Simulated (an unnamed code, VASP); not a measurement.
# Te2Pt (Moncheite) in two plane-wave programs, part 2 of 2

Aim: how closely do two programs agree when they are given the same cell, functional and k mesh? The cell is taken from a series of VASP runs on this material, whose earlier steps may have relaxed, scaled or displaced it; both programs get it as it stands.

VASP 6.6.1 and the unnamed code.

So far: Starting point; VASP: band structure, LDA; the unnamed code: band structure, LDA; Comparison; What the set-up changes.

## (6) VASP: band structure, LDA, spin-orbit coupling

Level of this step: LDA, spin-orbit coupling; plane waves and PAW (Te, Pt) (VASP).

With cell and atoms fixed, the geometry can't cause a difference; cores, projectors, grids and the points listed under the comparison can.

INCAR

```
SYSTEM = Te2Pt
PREC = Accurate
ENCUT = 400
EDIFF = 1E-06
NELM = 100
ISMEAR = 0
SIGMA = 0.05
LREAL = .FALSE.
ALGO = Normal
GGA = CA
LNONCOLLINEAR = .TRUE.
MAGMOM = 0 0 0 0 0 0 0 0 0
NBANDS = 34
GGA_COMPAT = .FALSE.
LASPH = .TRUE.
LSORBIT = .TRUE.
LMAXMIX = 4
LORBIT = 11
LWAVE = .FALSE.
LCHARG = .FALSE.
KPAR = 2
```

POSCAR

```
Te2Pt
1.0
    4.0172852372      0.0000000000      0.0000000000
   -2.0086426186      3.4790710697      0.0000000000
    0.0000000000      0.0000000000      5.1216661010
Te Pt
2 1
Direct
    0.3333333333      0.6666666667      0.2623624959
    0.6666666667      0.3333333333      0.7376375041
    0.0000000000      0.0000000000      0.0000000000
```

KPOINTS

```
Automatic mesh
0
Gamma
5 5 3
0 0 0
```

KPOINTS_OPT

```
Line mode
16
Line-mode
Reciprocal
  0.00000000   0.00000000   0.00000000 GAMMA
  0.50000000   0.00000000   0.00000000 M

  0.50000000   0.00000000   0.00000000 M
  0.33333333   0.33333333   0.00000000 K

  0.33333333   0.33333333   0.00000000 K
  0.00000000   0.00000000   0.00000000 GAMMA

  0.00000000   0.00000000   0.00000000 GAMMA
  0.00000000   0.00000000   0.50000000 A

  0.00000000   0.00000000   0.50000000 A
  0.50000000   0.00000000   0.50000000 L

  0.50000000   0.00000000   0.50000000 L
  0.33333333   0.33333333   0.50000000 H

  0.33333333   0.33333333   0.50000000 H
  0.00000000   0.00000000   0.50000000 A

  0.50000000   0.00000000   0.50000000 L
  0.50000000   0.00000000   0.00000000 M

  0.33333333   0.33333333   0.00000000 K
  0.33333333   0.33333333   0.50000000 H
```

The projector-augmented-wave data sets are Te and Pt (LDA family, release 64).

Launch:

```sh
mpirun -np 2 vasp_ncl
```

Numbers of over 12 decimals in the logs are rounded to 6 here.

Log:

```text
[... set-up lines as in an earlier step ...]
 entering main loop
       N       E                     dE             d eps       ncg     rms          rms(c)
DAV:   1     0.940087603299E+02    0.94009E+02   -0.78861E+03   840   0.900E+02
DAV:   2    -0.118932319980E+02   -0.10590E+03   -0.10002E+03   982   0.190E+02
DAV:   3    -0.173203616501E+02   -0.54271E+01   -0.53437E+01   956   0.423E+01
DAV:   4    -0.174038419547E+02   -0.83480E-01   -0.83428E-01   964   0.602E+00
[...]
DAV:  12    -0.169280908704E+02    0.69337E-05   -0.47885E-05   940   0.514E-02    0.391E-02
DAV:  13    -0.169280891055E+02    0.17650E-05   -0.20687E-06   852   0.979E-03    0.137E-02
DAV:  14    -0.169280892874E+02   -0.18193E-06   -0.48934E-07   488   0.437E-03
   1 F= -.16928089E+02 E0= -.16926813E+02  d E =-.255331E-02  mag=    -0.0000     0.0000     0.0000
 Start KPOINTS_OPT (optional k-point list driver)
k-point batch [1-12\144]
       N       E                     dE             ncg
DAV:   1     0.234766834659E+04    0.66580E+03      816
DAV:   2     0.103688912240E+04   -0.13108E+04     1004
DAV:   3     0.966523097025E+03   -0.70366E+02      986
DAV:   4     0.965299256908E+03   -0.12238E+01      968
DAV:   5     0.965272753170E+03   -0.26504E-01      960
DAV:   6     0.965271724848E+03   -0.10283E-02     1020
DAV:   7     0.965271706936E+03   -0.17913E-04      974
DAV:   8     0.965271706191E+03   -0.74449E-06      706
[...]
k-point batch [133-144\144]
       N       E                     dE             ncg
DAV:   1     0.213192625745E+04   -0.57325E+04      824
DAV:   2     0.896734527960E+03   -0.12352E+04      994
DAV:   3     0.843002207220E+03   -0.53732E+02      974
DAV:   4     0.842171464479E+03   -0.83074E+00     1006
DAV:   5     0.842152206981E+03   -0.19257E-01     1000
DAV:   6     0.842151453144E+03   -0.75384E-03     1040
DAV:   7     0.842151419184E+03   -0.33960E-04      992
DAV:   8     0.842151417562E+03   -0.16213E-05      830
DAV:   9     0.842151417483E+03   -0.79711E-07      694
```

Parts of OUTCAR (step 6):

```text
  Total        0.1605880      0.1605880      0.1887164      0.0000000      0.0000000     -0.0000000
  in kB        3.5943174      3.5943174      4.2238929      0.0000000      0.0000000     -0.0000000
  external PRESSURE =       3.8041759 kB  Pullay stress =       0.0000000 kB

 POSITION                                       TOTAL-FORCE (eV/Angst)
 -----------------------------------------------------------------------------------
     -0.00000      2.31938      1.34373        -0.000000      0.000000      0.018237
      2.00864      1.15969      3.77793         0.000000      0.000000     -0.018237
      0.00000      0.00000      0.00000         0.000000      0.000000      0.000000
 -----------------------------------------------------------------------------------
    total drift:                                0.000000     -0.000000     -0.000000

  FREE ENERGIE OF THE ION-ELECTRON SYSTEM (eV)
  ---------------------------------------------------
  free  energy   TOTEN  =       -16.9280892874 eV

  energy  without entropy=      -16.9255359790  energy(sigma->0) =      -16.92681263

 magnetization (x)
# of ion       s       p       d       tot
------------------------------------------
    1        0.000   0.000   0.000   0.000
    2        0.000   0.000   0.000   0.000
    3       -0.000   0.000   0.000   0.000
--------------------------------------------------
tot         -0.000   0.000   0.000   0.000

 magnetization (y)
# of ion       s       p       d       tot
------------------------------------------
    1        0.000   0.000  -0.000   0.000
    2        0.000   0.000  -0.000   0.000
    3        0.000   0.000  -0.000  -0.000
--------------------------------------------------
tot          0.000   0.000  -0.000   0.000

 magnetization (z)
# of ion       s       p       d       tot
------------------------------------------
    1        0.000   0.000   0.000   0.000
    2        0.000   0.000   0.000   0.000
    3       -0.000  -0.000   0.000   0.000
--------------------------------------------------
tot         -0.000  -0.000   0.000   0.000

[... 1 part as in an earlier step ...]

[... 2 further parts left out ...]
[key lines of the parts left out:]
E-fermi :   8.8536
```

The run ends at a pressure of 0.38 GPa, with forces up to 0.018 eV/Å.

## (7) the unnamed code: band structure, LDA, spin-orbit coupling

The same cell, functional (in two slightly different forms), mesh and smearing now go to the unnamed code, which takes its cutoff from its data sets.

The cell is taken from a series of VASP runs on this material, whose earlier steps may have relaxed, scaled or displaced it; both programs get it as it stands.

input.yaml

```yaml
crystal:
  lattice:
    - [4.0172852372, 0.0, 0.0]
    - [-2.0086426186, 3.4790710697, 0.0]
    - [0.0, 0.0, 5.121666101]
  atoms:
    - { symbol: Te, position: [0.3333333333, 0.6666666667, 0.2623624959] }
    - { symbol: Te, position: [0.6666666667, 0.3333333333, 0.7376375041] }
    - { symbol: Pt, position: [0.0, 0.0, 0.0] }
hamiltonian:
  xc: lda
  pseudopotentials: { kind: paw_fr }
magnetization:
  noncollinear: true
  spin_orbit: true
kpoints:
  mp_grid: { grid: [5, 5, 3] }
  band_path:
    path:
      - [0.0, 0.0, 0.0]
      - [0.13333, 0.0, 0.0]
      - [0.3, 0.0, 0.0]
      - [0.46667, 0.0, 0.0]
      - [0.46667, 0.06667, 0.0]
      - [0.41111, 0.17778, 0.0]
      - [0.35556, 0.28889, 0.0]
      - [0.28889, 0.28889, 0.0]
      - [0.17778, 0.17778, 0.0]
      - [0.06667, 0.06667, 0.0]
      - [0.0, 0.0, 0.03333]
      - [0.0, 0.0, 0.2]
      - [0.0, 0.0, 0.36667]
      - [0.0, 0.0, 0.5]
      - [0.16667, 0.0, 0.5]
      - [0.3, 0.0, 0.5]
      - [0.46667, 0.0, 0.5]
      - [0.46667, 0.06667, 0.5]
      - [0.41111, 0.17778, 0.5]
      - [0.35556, 0.28889, 0.5]
      - [0.28889, 0.28889, 0.5]
      - [0.17778, 0.17778, 0.5]
      - [0.06667, 0.06667, 0.5]
      - [0.5, 0.0, 0.46667]
      - [0.5, 0.0, 0.3]
      - [0.5, 0.0, 0.13333]
      - [0.33333, 0.33333, 0.0]
      - [0.33333, 0.33333, 0.16667]
      - [0.33333, 0.33333, 0.33333]
      - [0.33333, 0.33333, 0.5]
    npoints: 1
scf:
  occupations: { method: gaussian, width: 0.05 }
  n_extra_bands: 14
output:
  forces: true
  stress: true
  eigenvalues: true
  write_density: true
  write_potential: true
  elf: true
  volumetric_format: npy
```

Launch:

```sh
dft run input.yaml --threads 2 --pin off --max-ram 4608MiB --backend cpu --events-out ev --progress --plain --runs-dir out
```

Log:

```text
[...]
non-collinear run that drives no moment, with spin-orbit: no starting moment large enough to seed its density (crystal.atoms[].spin), no starting occupations that ask for one, no magnetisation constraint and no magnetic field, so the semilocal B_xc is pinned to zero
Crystal: 3 atoms, lattice volume = 71.583 Å³
Basis set: ecut = 420 eV, 1409 PW (Γ)
[...]
k-point 1: bands = [... 46 lower, 13.2040, 13.2040, 13.5332, 13.5332, 15.7359, 15.7359, 16.0202, 16.0202, ... 10 higher]
  k-point 2: bands = [... 46 lower, 12.4106, 12.4106, 13.3881, 13.3881, 15.5376, 15.5376, 15.9086, 15.9086, ... 10 higher]
  k-point 11: bands = [... 46 lower, 11.3114, 11.3114, 12.0958, 12.0958, 15.0022, 15.0022, 16.1655, 16.1655, ... 10 higher]
[key lines of the parts left out:]
SCF converged after 8 iterations
Magnetization: |M| = 0.0000 μB,  M = (+0.0000, +0.0000, +0.0000) μB
Free energy (F): -25939.061088 eV
Fermi energy:    13.879785 eV
P = ⅓ Tr σ = 0.1066 GPa (1.066 kbar)
```

The job ended after 31 s (2 threads of Arm Neoverse N1, shared host; peak memory 0.55 GiB).

## (8) Side by side

What differs besides the data sets and the points named for the pairs above, as far as they apply: spin-orbit coupling enters by fully relativistic files in the unnamed code and inside the spheres in VASP; the data sets hold 50 valence electrons in the unnamed code (fully relativistic PAW (standard-fr) files) and 22 in VASP. Total energies have different zeros and are not compared.

Both answers:

| quantity | unnamed code | VASP | difference |
| --- | --- | --- | --- |
| pressure (GPa) | 0.11 | 0.38 | -0.27 |

At this near-relaxed geometry the largest component of a force difference is 58 meV/Å. Levels from 3 eV below to 2 eV above the Fermi level differ by 16 meV r.m.s. and 54 meV at most; each VASP level is matched to the nearest of the unnamed code, which flatters the figure a little.

## (9) Further runs

Further runs change the set-up of one program: the unnamed code's method, potentials or start, or VASP's data sets, cutoff or form of LDA. The table gives the unnamed code less VASP for each quantity, since a change that brings one quantity closer may part another.

| run | r.m.s. force difference (meV/Å) | pressure (GPa) |
| --- | --- | --- |
| as above | 27 | -0.27 |
| cores kept as stored | 25 | -0.24 |
| unnamed code's larger PAW set (cutoff 900 eV) | 27 | -0.27 |

Wall times of the further runs, in the table's order: the unnamed code 29 s and the unnamed code 96 s, on 2 threads of Arm Neoverse N1, shared host.

## (10) Summary of results

* r.m.s. force difference (band structure, LDA): 19 meV/Å
* r.m.s. force difference (band structure, LDA, spin-orbit coupling): 27 meV/Å

In words: The r.m.s. force difference is 27 meV/Å (band structure, LDA, spin-orbit coupling), beyond the 12 meV/Å picked in this series as the mark of a large difference. Band structure, LDA, norm-conserving potentials (cutoff 1143 eV): r.m.s. force difference goes from 19 to 24 meV/Å; the difference in pressure goes from -0.20 to -0.38 GPa. For band structure, LDA, spin-orbit coupling, no further run moves any of the tabulated differences by more than a quarter of its size. 1 further run of this series is not shown here. Such differences can come from data sets, numerical settings and the points named under the comparisons, not from the functional's error against experiment.

[Lines on the potential files, build, host, timing and source positions are cut from VASP's logs without a mark.]

[Logs are printed without paths, hosts, clocks, repeated set-up lines and the standing remarks that a program may print on its own settings, such as how far it seeks lower states.]

[Hosts, paths, dates, database ids (printed as entryN), source tags and the programs' standing remarks are cut or masked in the printed files.]
